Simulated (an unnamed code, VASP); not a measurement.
# YB6 in two plane-wave programs

Wanted: the spread between two codes on one cell, functional and k mesh. The cell is a member of a volume series, scaled by 0.94 from a relaxed one, so a pressure remains.

Main program and level: unnamed code; plane waves, with VASP 6.6.1 beside it; single point at r2SCAN with rVV10.

## (1) Set-up

It takes space group Pm-3m (No. 221, cubic). The conventional cell has a = 4.004 Å, b = 4.004 Å, c = 4.004 Å, α = 90.00°, β = 90.00°, γ = 90.00°. Nearest to Y lie 24 B at 2.94 Å. B has 6 B at 1.59 to 2.41 Å and 4 Y at 2.94 Å nearest. Farther neighbours are not listed.

## (2) VASP: single point, r2SCAN with rVV10

A single point gives forces, pressure and levels at one fixed geometry, so differences don't come from the geometry; what else differs is listed under the comparison.

Lines of VASP's logs that name or quote its potential files are left out.

INCAR reads:

```
SYSTEM = YB6
PREC = Accurate
ENCUT = 420
EDIFF = 1E-06
NELM = 100
ISMEAR = 0
SIGMA = 0.05
LREAL = .FALSE.
ALGO = Normal
METAGGA = R2SCAN
LUSE_VDW = .TRUE.
IVDW_NL = 2
BPARAM = 11.95
CPARAM = 0.0093
LASPH = .TRUE.
NBANDS = 21
LORBIT = 11
LWAVE = .FALSE.
LCHARG = .FALSE.
KPAR = 4
ISIF = 2
```

POSCAR reads:

```
YB6
1.0
    4.0040869598      0.0000000000      0.0000000000
    0.0000000000      4.0040869598      0.0000000000
    0.0000000000      0.0000000000      4.0040869598
Y B
1 6
Direct
    0.0000000000      0.0000000000      0.0000000000
    0.1988345400      0.5000000000      0.5000000000
    0.5000000000      0.1988345400      0.5000000000
    0.8011654600      0.5000000000      0.5000000000
    0.5000000000      0.8011654600      0.5000000000
    0.5000000000      0.5000000000      0.1988345400
    0.5000000000      0.5000000000      0.8011654600
```

KPOINTS reads:

```
Automatic mesh
0
Gamma
7 7 7
0 0 0
```

The projector-augmented-wave data sets are Y_sv and B (PBE family, release 64).

Launch:

```
$ mpirun -np 4 vasp_std
```

Numbers of over 12 decimals in the logs are rounded to 6 here.

Log:

```text
[banner, memory and clock lines left out]
running    4 mpi-ranks, on    1 nodes
 distrk:  each k-point on    1 cores,    4 groups
 distr:  one band on    1 cores,    1 groups

 POSCAR found type information on POSCAR Y B
 POSCAR found :  2 types and       7 ions
|                                                                             |
|               ----> ADVICE to this user running VASP <----                  |
|                                                                             |
|     You have switched on vdW-DFT.                                           |
|     This routine was written and supplied by Jiri Klimes. We recommend      |
|     that you carefully read and cite the following publications:            |
|       J. Klimes, D.R. Bowler, A. Michelides                                 |
|          J. Phys.: Cond Matt. 22 022201 (2010)                              |
|       J. Klimes, D.R. Bowler, A. Michelides                                 |
|          Phys. Rev. B. 83, 195131 (2011)                                    |
|     and references therein.                                                 |
|                                                                             |

|                                                                             |
|               ----> ADVICE to this user running VASP <----                  |
|                                                                             |
|     You enforced a specific xc type in the INCAR file but a different       |
|     [... a line on the potential file left out ...]
|     I HOPE YOU KNOW WHAT YOU ARE DOING!                                     |
|                                                                             |

 LDA part: xc-table for (None), standard interpolation
 POSCAR, INCAR and KPOINTS ok, starting setup
 FFT: planning ... GRIDC
 FFT: planning ... GRID_SOFT
 FFT: planning ... GRID
 WAVECAR not read
 entering main loop
       N       E                     dE             d eps       ncg     rms          rms(c)
Total rVV10 correction in eV:      0.2789050    29.9215336
Total rVV10 correction in eV:      0.2789050    29.9215336
Total rVV10 correction in eV:      0.2789050    29.9215336
Total rVV10 correction in eV:      0.2789050    29.9215336
DAV:   1     0.553644583739E+02    0.55364E+02   -0.12885E+04   840   0.113E+03
DAV:   2    -0.763421205400E+02   -0.13171E+03   -0.12656E+03  1099   0.250E+02
DAV:   3    -0.806190887630E+02   -0.42770E+01   -0.42433E+01  1219   0.392E+01
DAV:   4    -0.807210785839E+02   -0.10199E+00   -0.10170E+00  1217   0.499E+00
DAV:   5    -0.807221462444E+02   -0.10677E-02   -0.10673E-02  1130   0.503E-01    0.173E+01
Total rVV10 correction in eV:      0.3098345    29.9215334
Total rVV10 correction in eV:      0.3098345    29.9215334
Total rVV10 correction in eV:      0.3098345    29.9215334
Total rVV10 correction in eV:      0.3098345    29.9215334
DAV:   6    -0.679607317686E+02    0.12761E+02   -0.11359E+01  1094   0.234E+01    0.140E+01
Total rVV10 correction in eV:      0.3366920    29.9215335
Total rVV10 correction in eV:      0.3366920    29.9215335
Total rVV10 correction in eV:      0.3366920    29.9215335
Total rVV10 correction in eV:      0.3366920    29.9215335
DAV:   7    -0.670609426582E+02    0.89979E+00   -0.70357E+00  1164   0.140E+01    0.117E+01
Total rVV10 correction in eV:      0.3326780    29.9215335
Total rVV10 correction in eV:      0.3326780    29.9215335
Total rVV10 correction in eV:      0.3326780    29.9215335
Total rVV10 correction in eV:      0.3326780    29.9215335
DAV:   8    -0.672773024852E+02   -0.21636E+00   -0.20830E+00  1037   0.773E+00    0.170E+00
Total rVV10 correction in eV:      0.3428511    29.9215335
Total rVV10 correction in eV:      0.3428511    29.9215335
Total rVV10 correction in eV:      0.3428511    29.9215335
Total rVV10 correction in eV:      0.3428511    29.9215335
DAV:   9    -0.670619878826E+02    0.21531E+00   -0.80830E-01  1012   0.472E+00    0.351E-01
Total rVV10 correction in eV:      0.3414044    29.9215335
Total rVV10 correction in eV:      0.3414044    29.9215335
Total rVV10 correction in eV:      0.3414044    29.9215335
Total rVV10 correction in eV:      0.3414044    29.9215335
DAV:  10    -0.670628938700E+02   -0.90599E-03   -0.45097E-02  1035   0.126E+00    0.746E-01
Total rVV10 correction in eV:      0.3412828    29.9215335
Total rVV10 correction in eV:      0.3412828    29.9215335
Total rVV10 correction in eV:      0.3412828    29.9215335
Total rVV10 correction in eV:      0.3412828    29.9215335
DAV:  11    -0.670630498206E+02   -0.15595E-03   -0.17007E-03  1132   0.238E-01    0.270E-01
Total rVV10 correction in eV:      0.3413098    29.9215335
Total rVV10 correction in eV:      0.3413098    29.9215335
Total rVV10 correction in eV:      0.3413098    29.9215335
Total rVV10 correction in eV:      0.3413098    29.9215335
DAV:  12    -0.670629772803E+02    0.72540E-04   -0.49713E-04  1107   0.129E-01    0.407E-02
Total rVV10 correction in eV:      0.3413382    29.9215335
Total rVV10 correction in eV:      0.3413382    29.9215335
Total rVV10 correction in eV:      0.3413382    29.9215335
Total rVV10 correction in eV:      0.3413382    29.9215335
DAV:  13    -0.670629749457E+02    0.23345E-05   -0.53704E-05  1121   0.478E-02    0.754E-03
Total rVV10 correction in eV:      0.3413515    29.9215335
Total rVV10 correction in eV:      0.3413515    29.9215335
Total rVV10 correction in eV:      0.3413515    29.9215335
Total rVV10 correction in eV:      0.3413515    29.9215335
DAV:  14    -0.670629742400E+02    0.70574E-06   -0.14887E-06   865   0.783E-03
Total rVV10 correction in eV:      0.3413605    29.9215335
Total rVV10 correction in eV:      0.3413605    29.9215335
Total rVV10 correction in eV:      0.3413605    29.9215335
Total rVV10 correction in eV:      0.3413605    29.9215335
Total rVV10 correction in eV:      0.3413605    29.9215335
Total rVV10 correction in eV:      0.3413605    29.9215335
Total rVV10 correction in eV:      0.3413605    29.9215335
Total rVV10 correction in eV:      0.3413605    29.9215335
   1 F= -.67062974E+02 E0= -.67060319E+02  d E =-.531082E-02
```

Parts of OUTCAR (step 2):

```text
ion  position               nearest neighbor table
   1  0.000  0.000  0.000-   2 2.94   3 2.94   4 2.94   5 2.94   2 2.94   3 2.94   4 2.94   5 2.94
                             2 2.94   4 2.94   2 2.94   4 2.94   3 2.94   5 2.94   3 2.94   5 2.94
   2  0.199  0.500  0.500-   4 1.59   3 1.71   5 1.71   6 1.71   7 1.71   1 2.94   1 2.94   1 2.94
                             1 2.94
   3  0.500  0.199  0.500-   5 1.59   4 1.71   2 1.71   6 1.71   7 1.71   1 2.94   1 2.94   1 2.94
                             1 2.94
   4  0.801  0.500  0.500-   2 1.59   3 1.71   5 1.71   6 1.71   7 1.71   1 2.94   1 2.94   1 2.94
                             1 2.94
   5  0.500  0.801  0.500-   3 1.59   2 1.71   4 1.71   6 1.71   7 1.71   1 2.94   1 2.94   1 2.94
                             1 2.94
   6  0.500  0.500  0.199-   7 1.59   3 1.71   4 1.71   5 1.71   2 1.71   1 2.94   1 2.94   1 2.94
                             1 2.94
   7  0.500  0.500  0.801-   6 1.59   3 1.71   4 1.71   5 1.71   2 1.71   1 2.94   1 2.94   1 2.94
                             1 2.94

  LATTYP: Found a simple cubic cell.
 ALAT       =     4.0040869598

 Subroutine GETGRP returns: Found 48 space group operations
 (whereof 48 operations were pure point group operations)

The static configuration has the point symmetry O_h .

 Found     20 irreducible k-points:

   k-points           NKPTS =     20   k-points in BZ     NKDIM =     20   number of bands    NBANDS=     21

   dimension x,y,z NGX =    28 NGY =   28 NGZ =   28
   dimension x,y,z NGXF=    56 NGYF=   56 NGZF=   56

   ENCUT  =  420.0 eV  30.87 Ry    5.56 a.u.   6.69  6.69  6.69*2*pi/ulx,y,z

   NELECT =      29.0000    total number of electrons

 k-points in reciprocal lattice and weights: Automatic mesh
   0.00000000  0.00000000  0.00000000       0.003
   0.14285714  0.00000000  0.00000000       0.017
   0.28571429  0.00000000  0.00000000       0.017
   0.42857143  0.00000000  0.00000000       0.017
   0.14285714  0.14285714  0.00000000       0.035
   0.28571429  0.14285714  0.00000000       0.070
   0.42857143  0.14285714  0.00000000       0.070
   0.28571429  0.28571429  0.00000000       0.035
   0.42857143  0.28571429  0.00000000       0.070
[...]
0.42857143  0.42857143  0.28571429       0.070
   0.42857143  0.42857143  0.42857143       0.023

 average (electrostatic) potential at core
       1 -39.2640       2 -26.8350       3 -26.8350       4 -26.8350       5 -26.8350
       6 -26.8350       7 -26.8350

 E-fermi :   7.3129

 k-point     1 :       0.0000    0.0000    0.0000
  band No.  band energies     occupation
    ...
     10      -0.6307      2.00000
     11      -0.6307      2.00000
     12       4.9990      2.00000
     13       4.9990      2.00000
     14       4.9990      2.00000
     15       8.2962      0.00000
     16       8.2962      0.00000
     17       8.2962      0.00000
     18       8.4479      0.00000
     19       8.4479      0.00000
    ...

 k-point     2 :       0.1429    0.0000    0.0000
  band No.  band energies     occupation
    ...
     11       0.4994      2.00000
     12       4.3867      2.00000
     13       4.3867      2.00000
     14       5.1042      2.00000
     15       6.6497      2.00000
     16       8.6510      0.00000
     17       9.0430      0.00000
     18       9.0430      0.00000
     19      10.2376      0.00000
     20      10.3984      0.00000
    ...

 k-point     3 :       0.2857    0.0000    0.0000
  band No.  band energies     occupation
    ...
     11       2.1347      2.00000
     12       3.4633      2.00000
     13       3.4633      2.00000
     14       5.2681      2.00000
     15       5.3770      2.00000
     16       9.0693      0.00000
     17       9.0693      0.00000
     18       9.1859      0.00000
     19       9.6848      0.00000
     20      11.1205      0.00000
    ...

  Total        5.0664608      5.0664608      5.0664608      0.0000000      0.0000000     -0.0000000
  in kB      126.4459046    126.4459046    126.4459046      0.0000000      0.0000000     -0.0000000
  external PRESSURE =     126.4459046 kB  Pullay stress =       0.0000000 kB

  energy-cutoff  :      420.00
  volume of cell :       64.20
      direct lattice vectors                 reciprocal lattice vectors
     4.004086960  0.000000000  0.000000000     0.249744826  0.000000000  0.000000000
     0.000000000  4.004086960  0.000000000     0.000000000  0.249744826  0.000000000
     0.000000000  0.000000000  4.004086960     0.000000000  0.000000000  0.249744826

 POSITION                                       TOTAL-FORCE (eV/Angst)
 -----------------------------------------------------------------------------------
      0.00000      0.00000      0.00000         0.000000      0.000000      0.000000
      0.79615      2.00204      2.00204        -0.256437     -0.000000     -0.000000
      2.00204      0.79615      2.00204         0.000000     -0.256437     -0.000000
      3.20794      2.00204      2.00204         0.256437      0.000000      0.000000
      2.00204      3.20794      2.00204         0.000000      0.256437      0.000000
      2.00204      2.00204      0.79615         0.000000     -0.000000     -0.256437
      2.00204      2.00204      3.20794         0.000000      0.000000      0.256437
 -----------------------------------------------------------------------------------
    total drift:                                0.000000      0.000000      0.000000

  FREE ENERGIE OF THE ION-ELECTRON SYSTEM (eV)
  ---------------------------------------------------
  free  energy   TOTEN  =       -67.0629742400 eV

  energy  without entropy=      -67.0576634152  energy(sigma->0) =      -67.06031883

 total charge
# of ion       s       p       d       f       tot
--------------------------------------------------
    1        2.100   6.216   0.907   0.067   9.290
    2        0.735   1.472   0.000   0.000   2.207
    3        0.735   1.472   0.000   0.000   2.207
    4        0.735   1.472   0.000   0.000   2.207
    5        0.735   1.472   0.000   0.000   2.207
    6        0.735   1.472   0.000   0.000   2.207
    7        0.735   1.472   0.000   0.000   2.207
--------------------------------------------------
tot          6.511  15.048   0.907   0.067  22.533

[... 3 further parts left out ...]
```

The scan keeps the cell's shape and the fractional positions fixed.

## (3) the unnamed code: single point, r2SCAN with rVV10

The unnamed code runs on its default PAW (the set named soft_2) files.

The same cell, functional, mesh and smearing now go to the unnamed code, which takes its cutoff from its data sets.

input.yaml reads:

```yaml
crystal:
  lattice:
    - [4.0040869598, 0.0, 0.0]
    - [0.0, 4.0040869598, 0.0]
    - [0.0, 0.0, 4.0040869598]
  atoms:
    - { symbol: "Y", position: [0.0, 0.0, 0.0] }
    - { symbol: B, position: [0.19883454, 0.5, 0.5] }
    - { symbol: B, position: [0.5, 0.19883454, 0.5] }
    - { symbol: B, position: [0.80116546, 0.5, 0.5] }
    - { symbol: B, position: [0.5, 0.80116546, 0.5] }
    - { symbol: B, position: [0.5, 0.5, 0.19883454] }
    - { symbol: B, position: [0.5, 0.5, 0.80116546] }
hamiltonian:
  xc: r2scan
  pseudopotentials: { kind: paw }
  dispersion: rvv10
kpoints:
  mp_grid: { grid: [7, 7, 7] }
scf:
  occupations: { method: gaussian, width: 0.05 }
  n_extra_bands: 5
output:
  forces: true
  stress: true
  eigenvalues: true
```

Launch:

```
$ dft run input.yaml --threads 4 --pin off --max-ram 9216MiB --backend cpu --events-out ev --progress --plain --runs-dir out
```

Log:

```text
scf.n_extra_bands = 5 over 15 filled bands (N_el = 29.0): the run solves 20 bands
Engine: dft, x86_64-unknown-linux-gnu
Pseudopotentials: kind: paw
Pseudopotential: Y, paw, valence charge 11, recommended cutoff 500 eV (meta_gga), Y.paw
Pseudopotential: B, paw, valence charge 3, recommended cutoff 500 eV (meta_gga), B.paw
Functional definition: r2SCAN+rVV10
  parameter k0 = 0.174
  parameter k1 = 0.065
  parameter a1 = 4.9479
  exchange = r2scan_x(k0 = k0, k1 = k1, a1 = a1)
  correlation = r2scan_c + rvv10(11.95, 0.0093)
Crystal: 7 atoms, lattice volume = 64.196 Å³
Basis set: ecut = 500 eV, 1647 PW (Γ), exchange–correlation on 144×144×144 points (64 copies of the dense FFT grid, shifted against one another)
Bands: 20, of which v1, the nominal top of the filled ones, is band 15 counted from 1 (14 counted from 0)
Symmetry: 48 space group operations
Space group: Pm-3m (ITA 221), of the structure as read, at distance tolerance 4.0e-5 Å
k-points: 20 of 343
Non-local potential: Y, projectors of the file, l = 0: 3, l = 1: 2, l = 2: 2, l = 3: 1
Non-local potential: B, projectors of the file, l = 0: 2, l = 1: 2, l = 2: 1
PAW form: soft (Blöchl's): semilocal exchange-correlation on the pseudo side does not see the compensation charge
rVV10 density: all electrons in the spheres
PAW frozen core: Y, regenerated for the run's functional (the file was generated under x = pbe(κ = 0.804, μ = 0.219515), c = pbe(β = 0.066725))
PAW frozen core: B, regenerated for the run's functional (the file was generated under x = pbe(κ = 0.804, μ = 0.219515), c = pbe(β = 0.066725))
PAW one-centre angular grid: Y, 590 points (default); XC on 160 Gauss nodes
PAW one-centre angular grid: B, 302 points (default); XC on 160 Gauss nodes
Initial density: superposition of atomic densities (neutral atoms: chi_scale 0, normalization atom), corrected by the library's trained network
Initial wavefunctions: pseudopotential atomic-orbital guess
Functional: x = r2scan, c = r2scan + rvv10(b = 11.95, C = 0.0093); τ floored in thin density (d = 2e-4 eV/Å³)
SCF iter   1: F=—  HF=-4799.921143 eV  |F-HF|=—  |Δ(HF+E_count)|=         —  Δρ=5.53e-3  dr2=1.09e-2  dr2_τ=1.11e0  ethr=1.77e-3  ⟨swp⟩=6.3  Hψ=2131  notcnv=0
preconditioner: auto → Kerker (q_TF=auto, 2.390 Å⁻¹)  [metal: Δε(μ)=0.029 eV  Ē_g=10.283 eV  σ=0.050 eV  W_gap=0.32  n_scr=18 (ndim 8)  ℏωp=21.2 eV  f_vac=0.000  D(μ)=4.18/eV (n_scr^D=32)]
SCF iter   2: F=—  HF=-4800.032384 eV  |F-HF|=—  |Δ(HF+E_count)|=   1.11e-1  Δρ=4.24e-3  dr2=6.21e-3  dr2_τ=1.31e-4  ethr=3.77e-5  ⟨swp⟩=2.1  Hψ=908  notcnv=0  defer=19
SCF iter   3: F=—  HF=-4800.033124 eV  |F-HF|=—  |Δ(HF+E_count)|=   7.40e-4  Δρ=5.44e-4  dr2=1.42e-4  dr2_τ=1.25e-4  ethr=2.14e-5  ⟨swp⟩=2.3  Hψ=713  notcnv=0  defer=19
SCF iter   4: F=—  HF=-4800.033231 eV  |F-HF|=—  |Δ(HF+E_count)|=   1.08e-4  Δρ=3.28e-4  dr2=3.81e-5  dr2_τ=3.02e-6  ethr=4.89e-7  ⟨swp⟩=2.2  Hψ=652  notcnv=0  defer=19
SCF iter   5: F=—  HF=-4800.033256 eV  |F-HF|=—  |Δ(HF+E_count)|=   2.46e-5  Δρ=5.64e-5  dr2=1.80e-6  dr2_τ=1.54e-7  ethr=1.31e-7  ⟨swp⟩=2.3  Hψ=643  notcnv=0  defer=19
SCF iter   6: F=-4800.033257 eV  HF=-4800.033257 eV  |F-HF|=7.56e-8  |Δ(HF+E_count)|=   1.17e-6  Δρ=1.17e-5  dr2=8.75e-8  dr2_τ=4.07e-9  ethr=3.45e-10  ⟨swp⟩=7.9  Hψ=2210  notcnv=0
SCF 1 converged in 6 iterations: F = -4800.033257 eV  dr2 = 8.75e-8
  greatest PAW one-centre occupation: 0.995 electrons in one spin orbital (limit 2), on the Y atom at site 0 (counted from 0), in its partial waves of l = 0
SCF converged after 6 iterations
Free energy (F): -4800.033257 eV
Harris-Foulkes:  -4800.033257 eV  (|F-HF|=7.56e-8)
Internal energy: -4800.027980 eV  (E = F + TS)
E sigma→0 (E₀):  -4800.030619 eV
Entropy (-TS):   -0.005277 eV (-0.754 meV/atom)
Fermi energy:    12.659755 eV
--- Per-component energies (eV) ---
  E_band       = -36.075749
  E_kinetic    = 617.839474
  E_local      = -638.363570  (includes V_loc(G=0)·N_el)
  E_nonlocal   = 118.037619
  E_hartree    = 194.273300
  E_xc         = -361.579677
  E_vxc        = -479.666332  (∫ρ·V_xc dr)
  E_paw        = -3322.713276  (= ΣΔE_a)
  E_vpaw       = -66.777357  (= ΣTr[D̂ρ^β])
  E_aug_tail   = -0.000006  (compensation charges beyond the density's cutoff)
  E_vtau       = 24.305314  (kinetic-family band-sum trace: ∫τ·v_τ [+ j·A + Jᵃ·Aᵃ] dr)
  E_ewald      = -1407.257238
  E_core_change = -0.264606  (= ΣΔE_core)
  E_smearing   = -0.005277  (= −TS)
  E_closure    = -0.000000  (closes the sum)
  Σ components = -4800.033257   (vs F -4800.033257, Δ=0.00e0)
--- Forces (eV/Å), atoms counted from 1 ---
  atom   1  Y     -0.00000000     0.00000000    -0.00000000
  atom   2  B     -0.20394113     0.00000000     0.00000000
  atom   3  B     -0.00000000    -0.20394113    -0.00000000
  atom   4  B      0.20394113    -0.00000000     0.00000000
  atom   5  B      0.00000000     0.20394113    -0.00000000
  atom   6  B     -0.00000000    -0.00000000    -0.20394113
  atom   7  B     -0.00000000    -0.00000000     0.20394113
  max |Σ_I F_I| component: 8.47e-17 eV/Å
--- Stress (GPa, compression-positive) ---
       12.252039      -0.000000       0.000000
        0.000000      12.252039       0.000000
        0.000000       0.000000      12.252039
  P = ⅓ Tr σ = 12.2520 GPa (122.520 kbar)
--- Band table (eV; the first three rows and the last of 20) ---
  k-point 0: bands = [... 11 lower, 10.3503, 10.3503, 10.3503, 13.6520, 13.6520, 13.6520, 13.7856, 13.7856, ... 1 higher]
  k-point 1: bands = [... 11 lower, 9.7396, 9.7396, 10.4557, 11.9973, 13.9890, 14.3972, 14.3972, 15.5830, ... 1 higher]
  k-point 2: bands = [... 11 lower, 8.8185, 8.8185, 10.6158, 10.7292, 14.4148, 14.4148, 14.5248, 15.0289, ... 1 higher]
  k-point 19: bands = [... 11 lower, 9.4580, 9.5943, 9.5943, 15.5630, 15.5630, 15.9201, 16.0470, 16.0470, ... 1 higher]
```

It took 1.8 s on 4 threads of Intel Xeon Platinum 8488C (Sapphire Rapids), shared host; peak memory 0.65 GiB.

Reading the cycles: dr2 is the Hartree energy of the density residual (eV), the measure of convergence; HF is the Harris–Foulkes estimate of the energy, which meets the free energy F at convergence.

The run ends at a pressure of 12.25 GPa, with forces up to 0.20 eV/Å.

(Continued in part 2 of 2.)

[Lines on the potential files, build, host, timing and source positions are cut from VASP's logs without a mark.]

[Logs are printed without paths, hosts, clocks, repeated set-up lines and the standing remarks that a program may print on its own settings, such as how far it seeks lower states.]

[Hosts, paths, dates, database ids (printed as entryN), source tags and the programs' standing remarks are cut or masked in the printed files.]
